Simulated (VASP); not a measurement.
# Ca3PbO (Pm-3m) in VASP: further runs

One crystal, Ca3PbO, is run at these levels: PBE; tasks: single point, relaxation of cell and atoms.

Program: VASP 6.6.1. These are calculated values, not measurements. Logs are shortened: lines on timing, memory, paths and dates and some standing lists are left out, and cuts for length are marked.

## (1) The crystal as given

The structure is cubic, space group Pm-3m (No. 221). The conventional cell has a = 4.873 Å, b = 4.873 Å, c = 4.873 Å, α = 90.00°, β = 90.00°, γ = 90.00°. Ca (site symmetry 4/mmm) is surrounded by 2 O at 2.44 Å. Pb (site symmetry m-3m) has 12 Ca at 3.45 Å as nearest neighbours. O (site symmetry m-3m) has 6 Ca at 2.44 Å as nearest neighbours.

## (2) Single point, PBE

The input, INCAR:

```
SYSTEM = Ca3PbO
ALGO = Fast
EDIFF = 1E-7
ENCUT = 520
GGA = PE
ISIF = 2
ISMEAR = 0
LASPH = .True.
LCHARG = .True.
LELF = .True.
LREAL = .False.
LVHAR = .True.
LWAVE = .False.
NBANDS = 33
NELM = 80
PREC = Accurate
SIGMA = 0.1
```

The input, KPOINTS:

```
k-points
0
Gamma
  8 8 8
  0 0 0
```

The input, POSCAR:

```
Ca3PbO
1.0
    4.8729514811      0.0000000000      0.0000000000
    0.0000000000      4.8729514811      0.0000000000
    0.0000000000      0.0000000000      4.8729514811
Ca Pb O
3 1 1
Direct
    0.0000000000      0.5000000000      0.5000000000
    0.5000000000      0.0000000000      0.5000000000
    0.5000000000      0.5000000000      0.0000000000
    0.0000000000      0.0000000000      0.0000000000
    0.5000000000      0.5000000000      0.5000000000
```

Potentials or basis: VASP PAW PBE potentials, release 64 (Ca_sv, Pb_d, O).

Command:

```
$ cat potpaw_PBE.64/Ca_sv/POTCAR potpaw_PBE.64/Pb_d/POTCAR potpaw_PBE.64/O/POTCAR > POTCAR
$ mpirun -np 1 vasp_std > vasp.out
```

OUTCAR:

```text
SYSTEM = Ca3PbO
   EDIFF = 1E-7
   ENCUT = 520
   GGA = PE
   ISIF = 2
   ISMEAR = 0
   LASPH = .True.
   LREAL = .False.
   NELM = 80
   PREC = Accurate

 ion  position               nearest neighbor table
   1  0.000  0.500  0.500-   5 2.44   5 2.44   4 3.45   4 3.45   4 3.45   4 3.45
   2  0.500  0.000  0.500-   5 2.44   5 2.44   4 3.45   4 3.45   4 3.45   4 3.45
   3  0.500  0.500  0.000-   5 2.44   5 2.44   4 3.45   4 3.45   4 3.45   4 3.45
   4  0.000  0.000  0.000-   1 3.45   2 3.45   3 3.45   1 3.45   2 3.45   1 3.45   3 3.45   1 3.45
                             2 3.45   3 3.45   2 3.45   3 3.45
   5  0.500  0.500  0.500-   1 2.44   2 2.44   3 2.44   3 2.44   2 2.44   1 2.44

  LATTYP: Found a simple cubic cell.
 ALAT       =     4.8729514811

  Lattice vectors:

 A1 = (   4.8729514811,   0.0000000000,   0.0000000000)
 A2 = (   0.0000000000,   4.8729514811,   0.0000000000)
 A3 = (   0.0000000000,   0.0000000000,   4.8729514811)

Analysis of symmetry for initial positions (statically):
=====================================================================
 Subroutine PRICEL returns:
 Original cell was already a primitive cell.

 Routine SETGRP: Setting up the symmetry group for a
 simple cubic supercell.

 Subroutine GETGRP returns: Found 48 space group operations
 (whereof 48 operations were pure point group operations)
 out of a pool of 48 trial point group operations.

The static configuration has the point symmetry O_h .

Analysis of symmetry for dynamics (positions and initial velocities):
=====================================================================
 Subroutine PRICEL returns:
 Original cell was already a primitive cell.

 Routine SETGRP: Setting up the symmetry group for a
 simple cubic supercell.

 Subroutine GETGRP returns: Found 48 space group operations
 (whereof 48 operations were pure point group operations)
 out of a pool of 48 trial point group operations.

The dynamic configuration has the point symmetry O_h .

 Subroutine INISYM returns: Found 48 space group operations
 (whereof 48 operations are pure point group operations),
 and found     1 'primitive' translations

----------------------------------------------------------------------------------------

                                     Primitive cell

  volume of cell :     115.7114

[... 88 lines left out ...]
   ISPIN  =      1    spin polarized calculation?
   LNONCOLLINEAR =      F non collinear calculations
   LSORBIT =      F    spin-orbit coupling
   LASPH  =      T    aspherical Exc in radial PAW
   ENCUT  =  520.0 eV  38.22 Ry    6.18 a.u.   9.06  9.06  9.06*2*pi/ulx,y,z
   NELM   =     80;   NELMIN=  2; NELMDL= -5     # of ELM steps
   EDIFF  = 0.1E-06   stopping-criterion for ELM
   LREAL  =      F    real-space projection
   EDIFFG = 0.1E-05   stopping-criterion for IOM
   NSW    =      0    number of steps for IOM
   IBRION =     -1    ionic relax: 0-MD 1-quasi-New 2-CG
   NFREE  =      0    steps in history (QN), initial steepest desc. (CG)
   ISIF   =      2    stress and relaxation
   ISYM   =      2    0-nonsym 1-usesym 2-fastsym
   POTIM  = 0.5000    time-step for ionic-motion
   TEBEG  =    0.0;   TEEND  =   0.0 temperature during run
   PSTRESS=    0.0 pullay stress
   NELECT =      50.0000    total number of electrons
   NUPDOWN=      -1.0000    fix difference up-down
   EMIN   =  10.00;   EMAX   =-10.00  energy-range for DOS
   EFERMI =   0.00;   METHOD = LEGACY
   ISMEAR =     0;   SIGMA  =   0.10  broadening in eV -4-tet -1-fermi 0-gaus
   EFERMI_NEDOS =   21; number of points for ismear=-14 and -15
   IALGO  =     68    algorithm
   IMIX   =      4    mixing-type and parameters
     AMIX     =   0.40;   BMIX     =  1.00
     AMIX_MAG =   1.60;   BMIX_MAG =  1.00
  volume/ion in A,a.u.               =      23.14       156.17
  Fermi-wavevector in a.u.,A,eV,Ry     =   1.237673  2.338864 20.841889  1.531836
  Thomas-Fermi vector in A             =   2.372231
   LORBIT       =      0    0 simple, 1 ext, 2 COOP (PROOUT), +10 PAW based schemes
   GGA     = PE    functional components
   LHFCALC =     F    Hartree Fock is set to
   AEXX    =    0.0000 exact exchange contribution
   IVDW    =     0    specifies the selected vdW correction
   LEPSILON=     F    determine dielectric tensor
   LRPA    =     F    only Hartree local field effects (RPA)
 non-spin polarized calculation
 RMM-DIIS sequential band-by-band and
 Gauss-broadening in eV      SIGMA  =   0.10
  energy-cutoff  :      520.00
  volume of cell :      115.71
 maximum number of plane-waves:      3136
   NGX = 19   NGY = 19   NGZ = 19

 number of electron      50.0000008 magnetization

 Free energy of the ion-electron system (eV)
  ---------------------------------------------------
  ext. energy  EPLUGINS =         0.00000000
  ---------------------------------------------------
  free energy    TOTEN  =       -22.09450044 eV

  energy without entropy =      -22.09365816  energy(sigma->0) =      -22.09407930

 E-fermi :   5.1916     XC(G=0):  -9.6430

 val. band max:        5.1556705577   @ k =   0.0000   0.0000   0.0000
 cond. band min:       5.2401750782   @ k =   0.0000   0.0000   0.0000
 fundamental gap:      0.0845045205
 Fermi energy:         5.1915888807

 k-point     1 :       0.0000    0.0000    0.0000
  band No.  band energies     occupation
      1     -36.3631      2.00000
      2     -36.2871      2.00000
      3     -36.2871      2.00000
      4     -17.5564      2.00000
      5     -17.5564      2.00000
      6     -17.5564      2.00000
[... 853 lines left out ...]
     32       8.2816      0.00000
     33       8.3816      0.00000

 [... further k-points ...]
[... 5 lines left out ...]
  --------------------------------------------------------------------------------------
  -------------------------------------------------------------------------------------
  Total        0.1242629      0.1242629      0.1242629      0.0000000     -0.0000000      0.0000000
  in kB        1.7205837      1.7205837      1.7205837      0.0000000     -0.0000000      0.0000000
  external PRESSURE =       1.7205837 kB  Pullay stress =       0.0000000 kB

 VOLUME and BASIS-vectors are now :
 -----------------------------------------------------------------------------
  energy-cutoff  :      520.00
  volume of cell :      115.71
      direct lattice vectors                 reciprocal lattice vectors
     4.872951481  0.000000000  0.000000000     0.205214438  0.000000000  0.000000000
     0.000000000  4.872951481  0.000000000     0.000000000  0.205214438  0.000000000
     0.000000000  0.000000000  4.872951481     0.000000000  0.000000000  0.205214438

 POSITION                                       TOTAL-FORCE (eV/Angst)
 -----------------------------------------------------------------------------------
      0.00000      2.43648      2.43648         0.000000      0.000000      0.000000
      2.43648      0.00000      2.43648         0.000000      0.000000      0.000000
      2.43648      2.43648      0.00000         0.000000      0.000000      0.000000
      0.00000      0.00000      0.00000         0.000000      0.000000      0.000000
      2.43648      2.43648      2.43648         0.000000      0.000000      0.000000
 -----------------------------------------------------------------------------------
    total drift:                                0.000000      0.000000      0.000000

  FREE ENERGIE OF THE ION-ELECTRON SYSTEM (eV)
  ---------------------------------------------------
  free  energy   TOTEN  =       -22.0945004359 eV

  energy  without entropy=      -22.0936581593  energy(sigma->0) =      -22.09407930
```

OSZICAR:

```text
N       E                     dE             d eps       ncg     rms          rms(c)
DAV:   1     0.583704252483E+03    0.58370E+03   -0.24699E+04  2310   0.157E+03
DAV:   2     0.314732841613E+02   -0.55223E+03   -0.53526E+03  2388   0.466E+02
DAV:   3    -0.210955935880E+02   -0.52569E+02   -0.51894E+02  3734   0.137E+02
[... 26 lines left out ...]
RMM:  30    -0.220945000288E+02   -0.40395E-07   -0.19528E-06  3076   0.633E-03    0.396E-04
RMM:  31    -0.220945002099E+02   -0.18117E-06   -0.16204E-06  2992   0.545E-03    0.248E-04
RMM:  32    -0.220945002866E+02   -0.76616E-07   -0.11170E-06  2859   0.475E-03    0.712E-05
RMM:  33    -0.220945003986E+02   -0.11203E-06   -0.95232E-07  2788   0.434E-03    0.248E-04
RMM:  34    -0.220945004359E+02   -0.37268E-07   -0.69651E-07  2736   0.396E-03
   1 F= -.22094500E+02 E0= -.22094079E+02  d E =-.842277E-03
```

Run time: 3.7 min. Hardware: 1 thread of Intel Xeon Platinum 8488C (Sapphire Rapids), shared host; peak memory 0.29 GiB.

Results:

* Free energy: -22.0945 eV
* Pressure: 0.2 GPa
* Band gap on the k mesh: none (metal or under the smearing width)

## (3) Relaxation of cell and atoms, PBE

This run uses another cell than the first one, of 22.77 Å³/atom, 0.984 times its volume.

The input, INCAR:

```
  PREC = Accurate
  ENCUT = 600
  EDIFF = 1E-6
  ISMEAR = 0
  SIGMA = 0.1
  LREAL = F
  LASPH = T
  NELM = 100
  ALGO = Fast
  ISIF = 3
  LWAVE = F
  LCHARG = F
  GGA = PE
  IBRION = 2
  NSW = 100
  EDIFFG = -0.005
```

The input, KPOINTS:

```
regular mesh
0
Gamma
  8 8 8
```

Edit POSCAR of step 2 so:

```diff
@@ -2,5 +2,5 @@
 1.0
-    4.8729514811      0.0000000000      0.0000000000
-    0.0000000000      4.8729514811      0.0000000000
-    0.0000000000      0.0000000000      4.8729514811
+    4.8470000000      0.0000000000      0.0000000000
+    0.0000000000      4.8470000000      0.0000000000
+    0.0000000000      0.0000000000      4.8470000000
 Ca Pb O
```

Potentials or basis: VASP PAW PBE potentials, release 64 (Ca_sv, Pb_d, O).

Command:

```
$ cat potpaw_PBE.64/Ca_sv/POTCAR potpaw_PBE.64/Pb_d/POTCAR potpaw_PBE.64/O/POTCAR > POTCAR
$ mpirun -np 1 vasp_std > vasp.out
```

Wall time 9.3 min (1 thread of Intel Xeon Platinum 8488C (Sapphire Rapids), shared host); peak memory 0.35 GiB.

The run converged. Its results:

| Property | Result |
| --- | --- |
| Free energy | -22.0960 eV |
| Relaxed volume | 23.22 Å³/atom |
| Relaxed cell | a = 4.879 Å, b = 4.879 Å, c = 4.879 Å, α = 90.00°, β = 90.00°, γ = 90.00° |
| Space group after relaxing (to 0.05 Å) | Pm-3m (No. 221) |
| Energy gained by relaxing | 1.4 meV/atom |
| Ionic steps | 3 |
| Pressure after relaxing | 0.0 GPa |
| Band gap on the k mesh | none (metal or under the smearing width) |

Step by step:
| step | energy change (eV) | largest force (eV/Å) | pressure (GPa) | volume (Å³) |
| --- | --- | --- | --- | --- |
| 1 | 0.0000 | 0.0000 | 1.04 | 113.87 |
| 2 | -0.0071 | 0.0000 | -0.10 | 116.33 |
| 3 | -0.0072 | 0.0000 | 0.00 | 116.11 |

Final structure:
```
CELL_PARAMETERS angstrom
4.87853 0.00000 0.00000
0.00000 4.87853 0.00000
0.00000 0.00000 4.87853
ATOMIC_POSITIONS crystal
Ca 0.00000 0.50000 0.50000
Ca 0.50000 0.00000 0.50000
Ca 0.50000 0.50000 0.00000
Pb 0.00000 0.00000 0.00000
O 0.50000 0.50000 0.50000
```

Levels at points of the mesh, in eV from the Fermi level:
| k point | band 22 | band 23 | band 24 | band 25 | band 26 | band 27 | band 28 | band 29 |
| --- | --- | --- | --- | --- | --- | --- | --- | --- |
| (0.00, 0.00, 0.00) | -4.15 | -0.03 | -0.03 | 0.05 | 0.05 | 0.05 | 0.73 | 0.73 |
| (0.50, 0.00, 0.00) | -4.24 | -3.29 | -0.89 | -0.89 | 1.03 | 1.11 | 2.00 | 2.11 |
| (0.50, 0.50, 0.00) | -4.36 | -2.32 | -2.32 | -0.99 | 1.41 | 1.94 | 1.94 | 2.03 |
| (0.50, 0.50, 0.50) | -5.26 | -1.68 | -1.68 | -1.68 | 0.95 | 0.95 | 0.95 | 2.48 |

## (4) Single point, PBE

This run uses another cell than the first one, of 22.77 Å³/atom, 0.984 times its volume.

The input, INCAR:

```
  PREC = Accurate
  ENCUT = 520
  EDIFF = 1E-6
  ISMEAR = 0
  SIGMA = 0.1
  LREAL = False
  LASPH = True
  NELM = 100
  ALGO = Normal
  ISIF = 2
  LWAVE = False
  LCHARG = False
  GGA = PE
  NBANDS = 33
```

The input, KPOINTS:

```
Automatic mesh
0
Gamma
  4 4 4
```

POSCAR is that of step 3.

Command:

```
$ cat potpaw_PBE.64/Ca_sv/POTCAR potpaw_PBE.64/Pb_d/POTCAR potpaw_PBE.64/O/POTCAR > POTCAR
$ mpirun -np 1 vasp_std > vasp.out
```

It took 44 s on 1 thread of Intel Xeon Platinum 8488C (Sapphire Rapids), shared host; peak memory 0.21 GiB.

The run converged. Its results:

* Free energy: -22.0308 eV
* Pressure: 1.0 GPa
* Band gap on the k mesh: none (metal or under the smearing width)

Levels at points of the mesh, in eV from the Fermi level:
| k point | band 23 | band 24 | band 25 | band 26 | band 27 | band 28 |
| --- | --- | --- | --- | --- | --- | --- |
| (0.00, 0.00, 0.00) | -0.08 | -0.08 | 0.02 | 0.02 | 0.02 | 0.68 |
| (0.50, 0.00, 0.00) | -3.37 | -0.96 | -0.96 | 0.99 | 1.07 | 2.05 |
| (0.50, 0.50, 0.00) | -2.39 | -2.39 | -1.07 | 1.44 | 1.93 | 1.93 |
| (0.50, 0.50, 0.50) | -1.73 | -1.73 | -1.73 | 0.94 | 0.94 | 0.94 |

Spin-orbit coupling is left out, which matters for the levels of Pb.

## (5) Overview

```tsv
task	cell	k mesh	cutoff (eV)	gap on the mesh (eV)	pressure (GPa)
single point	Pm-3m, 23.14 Å³/atom	8 × 8 × 8	520	none	0.2
relaxation of cell and atoms	relaxed	8 × 8 × 8	600	none	0.0
single point	Pm-3m, 22.77 Å³/atom	4 × 4 × 4	520	none	1.0
```

Alike in all rows: level PBE; potentials or basis VASP PAW PBE potentials, release 64 (Ca_sv, Pb_d, O); no spin polarisation; smearing gaussian 0.1 eV.

Absolute energies hang on the potentials; compare differences alone.
